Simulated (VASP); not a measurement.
# SrMg (P-6m2) in VASP: a series of runs, part 2 of 2

VASP 6.6.1.

## (3) Single point, LDA

The input, INCAR:

```
SYSTEM = SrMg
PREC     = Accurate       ! precision mode
ENCUT    = 520            ! plane-wave cutoff, eV
EDIFF    = 1E-6           ! SCF threshold, eV
ISMEAR   = -1             ! smearing method
SIGMA    = 0.15           ! smearing width, eV
LREAL    = .False.        ! projectors in reciprocal space
LASPH    = .True.         ! aspherical terms in the spheres
NELM     = 80             ! most SCF steps
ALGO     = Normal         ! electronic algorithm
ISIF     = 2              ! what is computed and relaxed
LWAVE    = .False.        ! write WAVECAR
LCHARG   = .False.        ! write CHGCAR
GGA      = CA             ! functional
NBANDS   = 13             ! bands
```

The input, KPOINTS:

```
Automatic mesh
0
Gamma
  6 6 4
  0 0 0
```

The input, POSCAR:

```
SrMg
1.0
    4.0516740000      0.0000000000      0.0000000000
   -2.0258370000      3.5088530000      0.0000000000
    0.0000000000      0.0000000000      5.5893800000
Sr Mg
1 1
Direct
    0.0000000000      0.0000000000      0.0000000000
    0.6666666667      0.3333333333      0.5000000000
```

Potentials or basis: VASP PAW LDA potentials, release 64 (Sr_sv, Mg).

Launch:

```sh
$ cat potpaw_LDA.64/Sr_sv/POTCAR potpaw_LDA.64/Mg/POTCAR > POTCAR
$ mpirun -np 1 vasp_std > vasp.out
```

OUTCAR:

```text
SYSTEM = SrMg
   PREC = Accurate
   ENCUT = 520
   EDIFF = 1E-6
   ISMEAR = -1
   LREAL = .False.
   LASPH = .True.
   NELM = 80
   ISIF = 2
   GGA = CA

 ion  position               nearest neighbor table
   1  0.000  0.000  0.000-   2 3.64   2 3.64   2 3.64   2 3.64   2 3.64   2 3.64
   2  0.667  0.333  0.500-   1 3.64   1 3.64   1 3.64   1 3.64   1 3.64   1 3.64

  LATTYP: Found a hexagonal cell.
 ALAT       =     4.0516740000
 C/A-ratio  =     1.3795236241

  Lattice vectors:

 A1 = (   4.0516740000,   0.0000000000,   0.0000000000)
 A2 = (  -2.0258370000,   3.5088530000,   0.0000000000)
 A3 = (   0.0000000000,   0.0000000000,   5.5893800000)

Analysis of symmetry for initial positions (statically):
=====================================================================
 Subroutine PRICEL returns:
 Original cell was already a primitive cell.

 Routine SETGRP: Setting up the symmetry group for a
 hexagonal supercell.

 Subroutine GETGRP returns: Found 12 space group operations
 (whereof 12 operations were pure point group operations)
 out of a pool of 24 trial point group operations.

The static configuration has the point symmetry D_3h.

Analysis of symmetry for dynamics (positions and initial velocities):
=====================================================================
 Subroutine PRICEL returns:
 Original cell was already a primitive cell.

 Routine SETGRP: Setting up the symmetry group for a
 hexagonal supercell.

 Subroutine GETGRP returns: Found 12 space group operations
 (whereof 12 operations were pure point group operations)
 out of a pool of 24 trial point group operations.

The dynamic configuration has the point symmetry D_3h.

 Subroutine INISYM returns: Found 12 space group operations
 (whereof 12 operations are pure point group operations),
 and found     1 'primitive' translations

----------------------------------------------------------------------------------------

[... 115 lines left out ...]
   AEXX    =    0.0000 exact exchange contribution
   IVDW    =     0    specifies the selected vdW correction
   LEPSILON=     F    determine dielectric tensor
   LRPA    =     F    only Hartree local field effects (RPA)
 non-spin polarized calculation
  energy-cutoff  :      520.00
  volume of cell :       79.46
 maximum number of plane-waves:      2163
   NGX = 15   NGY = 15   NGZ = 21

 number of electron      12.0000000 magnetization

 Free energy of the ion-electron system (eV)
  ---------------------------------------------------
  ext. energy  EPLUGINS =         0.00000000
  ---------------------------------------------------
  free energy    TOTEN  =        -3.53378850 eV

  energy without entropy =       -3.41125231  energy(sigma->0) =       -3.47252040

 E-fermi :   1.4541     XC(G=0):  -7.8614

 val. band max:        1.4159731918   @ k =   0.1667  -0.0000   0.0000
 cond. band min:       1.5998608852   @ k =   0.3333   0.1667   0.5000
 fundamental gap:      0.1838876934
 Fermi energy:         1.4541403799

 k-point     1 :       0.0000    0.0000    0.0000
  band No.  band energies     occupation
      1     -34.5608      2.00000
      2     -16.6848      2.00000
      3     -16.5419      2.00000
      4     -16.5419      2.00000
      5      -3.1988      2.00000
      6       0.9990      1.90818
      7       1.9635      0.06484
      8       4.0130      0.00000
      9       4.0130      0.00000
     10       5.7339      0.00000
     11       5.7339      0.00000
     12       7.1816      0.00000
     13       8.4315      0.00000
[... 306 lines left out ...]
  band No.  band energies     occupation
      1     -34.5383      2.00000
      2     -16.7288      2.00000
      3     -16.7256      2.00000
      4     -16.6443      2.00000
      5       0.2725      1.99924
      6       1.1898      1.70701
      7       1.6315      0.46926
      8       2.1429      0.02007
      9       2.4274      0.00304
     10       3.8115      0.00000
     11       6.2831      0.00000
     12       6.6910      0.00000
     13       6.7464      0.00000

------------------------ aborting loop because EDIFF is reached ----------------------------------------

  FORCE on cell =-STRESS in cart. coord.  units (eV):
  Direction    XX          YY          ZZ          XY          YZ          ZX
  --------------------------------------------------------------------------------------
  -------------------------------------------------------------------------------------
  Total       -0.6672745     -0.6672747     -1.0560049      0.0000000     -0.0000000      0.0000000
  in kB      -13.4540126    -13.4540156    -21.2918413      0.0000000     -0.0000000      0.0000000
  external PRESSURE =     -16.0666232 kB  Pullay stress =       0.0000000 kB

 VOLUME and BASIS-vectors are now :
 -----------------------------------------------------------------------------
  energy-cutoff  :      520.00
  volume of cell :       79.46
      direct lattice vectors                 reciprocal lattice vectors
     4.051674000  0.000000000  0.000000000     0.246811565  0.142496708  0.000000000
    -2.025837000  3.508853000  0.000000000     0.000000000  0.284993415  0.000000000
     0.000000000  0.000000000  5.589380000     0.000000000  0.000000000  0.178910720

 POSITION                                       TOTAL-FORCE (eV/Angst)
 -----------------------------------------------------------------------------------
      0.00000      0.00000      0.00000         0.000000      0.000000      0.000000
      2.02584      1.16962      2.79469        -0.000000      0.000000      0.000000
 -----------------------------------------------------------------------------------
    total drift:                                0.000000      0.000000     -0.000000

  FREE ENERGIE OF THE ION-ELECTRON SYSTEM (eV)
  ---------------------------------------------------
  free  energy   TOTEN  =        -3.5337884951 eV

  energy  without entropy=       -3.4112523121  energy(sigma->0) =       -3.47252040
```

Wall time 15 s (1 thread of Intel Xeon Platinum 8259CL at 2.50GHz (Skylake/Cascade Lake), shared host); peak memory 0.16 GiB.

Results:

```yaml
Free_energy: -3.5338 eV
Pressure: -1.6 GPa
Band_gap_on_the_k_mesh: zero (band 6 reaches 1.88 eV, above the bottom of band 7 at 1.08 eV)
```

## (4) Single point, PBEsol

The input, INCAR:

```
PREC = Accurate
ENCUT = 520
EDIFF = 1E-6
ISMEAR = -1
SIGMA = 0.15
LREAL = F
LASPH = T
NELM = 100
ALGO = Normal
ISIF = 2
LWAVE = F
LCHARG = T
GGA = PS
LELF = T
LVHAR = T
NBANDS = 13
```

The input, KPOINTS:

```
Automatic mesh
0
Gamma
  6 6 4
```

POSCAR is that of step 3.

Potentials or basis: VASP PAW PBE potentials, release 64 (Sr_sv, Mg).

Launch:

```sh
$ cat potpaw_PBE.64/Sr_sv/POTCAR potpaw_PBE.64/Mg/POTCAR > POTCAR
$ mpirun -np 1 vasp_std > vasp.out
```

It took 19 s on 1 thread of Intel Xeon Platinum 8259CL at 2.50GHz (Skylake/Cascade Lake), shared host; peak memory 0.19 GiB.

The run converged. Its results:

```yaml
Free_energy: -3.3727 eV
Pressure: -0.7 GPa
Band_gap_on_the_k_mesh: zero (band 6 reaches 1.97 eV, above the bottom of band 7 at 1.13 eV)
```

Stress tensor (GPa, compression positive):
```
-0.48  0.00  0.00
 0.00 -0.48  0.00
 0.00  0.00 -0.99
```

Levels at points of the mesh, in eV from the Fermi level:
| k point | band 4 | band 5 | band 6 | band 7 | band 8 | band 9 |
| --- | --- | --- | --- | --- | --- | --- |
| (0.00, 0.00, 0.00) | -17.98 | -4.65 | -0.42 | 0.48 | 2.64 | 2.64 |
| (0.50, 0.00, 0.00) | -18.05 | -1.93 | -1.21 | 0.38 | 0.81 | 3.55 |
| (0.00, 0.00, 0.50) | -17.98 | -3.57 | -2.88 | 2.13 | 2.76 | 2.76 |
| (0.50, 0.00, 0.50) | -18.05 | -1.74 | -0.48 | -0.41 | 0.73 | 2.62 |

Caveat: the PAW data sets were made with another functional, which shifts forces and pressure a little.

## (5) The runs side by side

```csv
level,potentials or basis,gap on the mesh (eV),pressure (GPa)
BLYP,"VASP PAW PBE potentials, release 64 (Sr_sv, Mg)",none,0.9
LDA,"VASP PAW LDA potentials, release 64 (Sr_sv, Mg)",none,-1.6
PBEsol,"VASP PAW PBE potentials, release 64 (Sr_sv, Mg)",none,-0.7
```

Alike in all rows: task single point; no spin polarisation; cell as given; k mesh 6 × 6 × 4; cutoff (eV) 520; smearing fermi-dirac 0.15 eV.

Caveats: the PAW data sets were made with another functional, which shifts forces and pressure a little (some runs).

Absolute energies hang on the potentials; compare differences alone.
